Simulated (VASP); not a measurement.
# LaI (P6_3/mmc) in VASP: notebook, part 2 of 2

VASP 6.6.1. The steps go on from the part before.

### Step 3. Single point, r2SCAN

This run uses another cell than the first one, of 32.90 Å³/atom.

The input, POSCAR:

```
LaI
1.0
    3.9582072166      0.0000000000      0.0000000000
   -1.9791036083      3.4279080030      0.0000000000
    0.0000000000      0.0000000000      9.6976766800
La I
2 2
Direct
    0.0000000000      0.0000000000      0.0000000000
    0.0000000000      0.0000000000      0.5000000000
    0.3333333333      0.6666666667      0.2500000000
    0.6666666667      0.3333333333      0.7500000000
```

The input, INCAR.step1:

```
ALGO = Normal
EDIFF = 1E-4
ENCUT = 520
GGA = PE
ISMEAR = -1
LASPH = T
LCHARG = F
LREAL = F
LWAVE = T
NBANDS = 26
NELM = 80
PREC = Accurate
SIGMA = 0.1
```

The input, INCAR.step2:

```
ALGO = Normal
EDIFF = 1E-7
ENCUT = 520
ISIF = 2
ISMEAR = -1
ISTART = 1
LASPH = T
LCHARG = F
LMIXTAU = T
LREAL = F
LWAVE = F
METAGGA = R2SCAN
NBANDS = 26
NELM = 80
PREC = Accurate
SIGMA = 0.1
```

The input, KPOINTS:

```
k-points
0
Gamma
  10 10 4
```

Potentials or basis: VASP PAW PBE potentials, release 64 (La, I).

Started as:

```sh
$ cat potpaw_PBE.64/La/POTCAR potpaw_PBE.64/I/POTCAR > POTCAR
$ cp INCAR.step1 INCAR
$ mpirun -np 1 vasp_std > vasp.out
$ cp INCAR.step2 INCAR
$ mpirun -np 1 vasp_std > vasp.out
```

It took 24 min on 1 thread of Intel Xeon Platinum 8259CL at 2.50GHz (Skylake/Cascade Lake), shared host; peak memory 0.37 GiB.

The run converged. Its results:

| Item | Value |
| --- | --- |
| Free energy | -113.6632 eV |
| Pressure | 0.8 GPa |
| Band gap on the k mesh | zero (bands 18 and 19 overlap by 0.44 eV) |

Levels at points of the mesh, in eV from the Fermi level:
| k point | band 15 | band 16 | band 17 | band 18 | band 19 | band 20 | band 21 | band 22 |
| --- | --- | --- | --- | --- | --- | --- | --- | --- |
| (0.00, 0.00, 0.00) | -3.49 | -3.49 | -2.09 | -0.17 | 0.79 | 0.79 | 0.94 | 1.27 |
| (0.50, 0.00, 0.00) | -4.71 | -4.16 | -1.55 | -1.33 | 1.13 | 1.37 | 1.38 | 1.46 |
| (0.00, 0.00, 0.50) | -3.71 | -3.71 | -1.19 | -1.19 | 1.12 | 1.12 | 1.12 | 1.12 |
| (0.50, 0.00, 0.50) | -4.45 | -4.45 | -1.28 | -1.28 | 1.01 | 1.01 | 1.39 | 1.39 |

Caveat: the PAW data sets were made with another functional, which shifts forces and pressure a little; spin-orbit coupling is left out, which moves the levels of the heavy elements.

### Step 4. Single point, r2SCAN

This run uses another cell than the first one, of 33.57 Å³/atom.

The input, POSCAR:

```
LaI
1.0
    3.9849526671     -0.0000000029      0.0000000000
   -1.9924763310      3.4510702440      0.0000000000
    0.0000000000      0.0000000000      9.7632035100
La I
2 2
Direct
    0.0000000000      0.0000000000      0.0000000000
    0.0000000000      0.0000000000      0.5000000000
    0.3333333333      0.6666666667      0.2500000000
    0.6666666667      0.3333333333      0.7500000000
```

INCAR.step1 is that of step 3.

Edit INCAR.step2 of step 3 so:

```diff
@@ -1,3 +1,3 @@
 ALGO = Normal
-EDIFF = 1E-7
+EDIFF = 1E-6
 ENCUT = 520
```

KPOINTS is that of step 3.

Potentials or basis: VASP PAW PBE potentials, release 64 (La, I).

Started as:

```sh
$ cat potpaw_PBE.64/La/POTCAR potpaw_PBE.64/I/POTCAR > POTCAR
$ cp INCAR.step1 INCAR
$ mpirun -np 1 vasp_std > vasp.out
$ cp INCAR.step2 INCAR
$ mpirun -np 1 vasp_std > vasp.out
```

OUTCAR:

```text
EDIFF = 1E-6
   ENCUT = 520
   ISIF = 2
   ISMEAR = -1
   ISTART = 1
   LASPH = T
   LREAL = F
   METAGGA = R2SCAN
   NELM = 80
   PREC = Accurate

 ion  position               nearest neighbor table
   1  0.000  0.000  0.000-   3 3.35   4 3.35   3 3.35   4 3.35   4 3.35   3 3.35
   2  0.000  0.000  0.500-   3 3.35   4 3.35   3 3.35   4 3.35   4 3.35   3 3.35
   3  0.333  0.667  0.250-   1 3.35   2 3.35   1 3.35   2 3.35   1 3.35   2 3.35
   4  0.667  0.333  0.750-   1 3.35   2 3.35   1 3.35   2 3.35   1 3.35   2 3.35

  LATTYP: Found a hexagonal cell.
[... 891 lines left out ...]

 [... further k-points ...]
[... 5 lines left out ...]
  --------------------------------------------------------------------------------------
  -------------------------------------------------------------------------------------
  Total       -0.0471569     -0.0471569     -0.1008643     -0.0000000     -0.0000000      0.0000000
  in kB       -0.5627123     -0.5627123     -1.2035910     -0.0000000     -0.0000000      0.0000000
  external PRESSURE =      -0.7763386 kB  Pullay stress =       0.0000000 kB

 VOLUME and BASIS-vectors are now :
 -----------------------------------------------------------------------------
  energy-cutoff  :      520.00
  volume of cell :      134.27
      direct lattice vectors                 reciprocal lattice vectors
     3.984952667 -0.000000003  0.000000000     0.250944010  0.144882591  0.000000000
    -1.992476331  3.451070244  0.000000000     0.000000000  0.289765183  0.000000000
     0.000000000  0.000000000  9.763203510     0.000000000  0.000000000  0.102425397

 POSITION                                       TOTAL-FORCE (eV/Angst)
 -----------------------------------------------------------------------------------
      0.00000      0.00000      0.00000         0.000000     -0.000000      0.000000
      0.00000      0.00000      4.88160         0.000000     -0.000000      0.000000
      0.00000      2.30071      2.44080        -0.000000      0.000000     -0.000000
      1.99248      1.15036      7.32240        -0.000000     -0.000000      0.000000
 -----------------------------------------------------------------------------------
    total drift:                               -0.000000     -0.000000      0.000000

  FREE ENERGIE OF THE ION-ELECTRON SYSTEM (eV)
  ---------------------------------------------------
  free  energy   TOTEN  =      -113.6693713728 eV

  energy  without entropy=     -113.5981389103  energy(sigma->0) =     -113.63375514
```

OSZICAR.step1:

```text
N       E                     dE             d eps       ncg     rms          rms(c)
DAV:   1     0.379371005329E+03    0.37937E+03   -0.12874E+04  2184   0.174E+03
DAV:   2     0.416984483288E+02   -0.33767E+03   -0.32706E+03  3176   0.289E+02
DAV:   3    -0.111458610718E+02   -0.52844E+02   -0.51567E+02  3298   0.152E+02
DAV:   4    -0.170638123102E+02   -0.59180E+01   -0.53183E+01  3996   0.392E+01
DAV:   5    -0.176332806757E+02   -0.56947E+00   -0.56300E+00  3680   0.131E+01    0.576E+00
DAV:   6    -0.172017209127E+02    0.43156E+00   -0.28863E+00  4304   0.112E+01    0.320E+00
DAV:   7    -0.171664219005E+02    0.35299E-01   -0.37037E-01  3704   0.349E+00    0.129E+00
DAV:   8    -0.171702087270E+02   -0.37868E-02   -0.86286E-02  4184   0.225E+00    0.324E-01
DAV:   9    -0.171702265732E+02   -0.17846E-04   -0.47299E-03  3624   0.567E-01    0.820E-02
DAV:  10    -0.171702960758E+02   -0.69503E-04   -0.59969E-04  2992   0.217E-01
   1 F= -.17170296E+02 E0= -.17128133E+02  d E =-.843258E-01
```

Run time: 15 min. Hardware: 1 thread of Intel Xeon Platinum 8259CL at 2.50GHz (Skylake/Cascade Lake), shared host; peak memory 0.38 GiB.

Results:

- Free energy: -113.6694 eV
- Pressure: -0.1 GPa
- Band gap on the k mesh: zero (bands 18 and 19 overlap by 0.43 eV)

Levels at points of the mesh, in eV from the Fermi level:
```
           k point  band 15  band 16  band 17  band 18  band 19  band 20  band 21  band 22
(0.00, 0.00, 0.00)    -3.51    -3.51    -2.07    -0.18     0.78     0.78     0.93     1.23
(0.50, 0.00, 0.00)    -4.68    -4.16    -1.51    -1.30     1.10     1.32     1.33     1.40
(0.00, 0.00, 0.50)    -3.72    -3.72    -1.17    -1.17     1.10     1.10     1.10     1.10
(0.50, 0.00, 0.50)    -4.44    -4.44    -1.24    -1.24     0.99     0.99     1.34     1.34
```

Caveat: the PAW data sets were made with another functional, which shifts forces and pressure a little; spin-orbit coupling is left out, which moves the levels of the heavy elements.

### Step 5. Overview

```csv
cell,gap on the mesh (eV),pressure (GPa)
"a = 3.931, b = 3.931, c = 9.631 Å, angles 90.0, 90.0, 120.0°, 4 atoms",none,1.9
"a = 3.958, b = 3.958, c = 9.698 Å, angles 90.0, 90.0, 120.0°, 4 atoms",none,0.8
"a = 3.985, b = 3.985, c = 9.763 Å, angles 90.0, 90.0, 120.0°, 4 atoms",none,-0.1
```

Alike in all rows: task single point; level r2SCAN; potentials or basis VASP PAW PBE potentials, release 64 (La, I); no spin polarisation; k mesh 10 × 10 × 4; cutoff (eV) 520; smearing fermi-dirac 0.1 eV.

Caveats: the PAW data sets were made with another functional, which shifts forces and pressure a little; spin-orbit coupling is left out, which moves the levels of the heavy elements.

Total energies depend on the potentials used, so only differences within one code and one set of settings carry meaning.
